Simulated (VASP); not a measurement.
A run of VASP 6.6.1:

Contents of INCAR:

```
  PREC = Accurate
  ENCUT = 520
  EDIFF = 1E-7
  ISMEAR = 0
  SIGMA = 0.1
  LREAL = F
  LASPH = T
  NELM = 100
  ALGO = Fast
  ISIF = 2
  LWAVE = F
  LCHARG = F
  GGA = PE
  NBANDS = 8
```

Contents of KPOINTS:

```
Automatic mesh
0
Gamma
  8 8 8
```

Contents of POSCAR:

```
Li
1.0
   -1.7176386273      1.7176386273      1.7176386273
    1.7176386273     -1.7176386273      1.7176386273
    1.7176386273      1.7176386273     -1.7176386273
Li
1
Direct
    0.0000000000      0.0000000000      0.0000000000
```

Potentials or basis: VASP PAW PBE potentials, release 64 (Li_sv).

The run is started by

```sh
$ cat potpaw_PBE.64/Li_sv/POTCAR > POTCAR
$ mpirun -np 1 vasp_std > vasp.out
```

Hardware: 1 thread of Intel(R) Xeon(R) Platinum 8488C (Sapphire Rapids) (shared host).

Problem. How long does it take, and how much memory?

Solution. It took 6 s on 1 thread of Intel(R) Xeon(R) Platinum 8488C (Sapphire Rapids), with other jobs on the host, peak memory 0.12 GiB. Counts: scf iterations 20, k points 29.
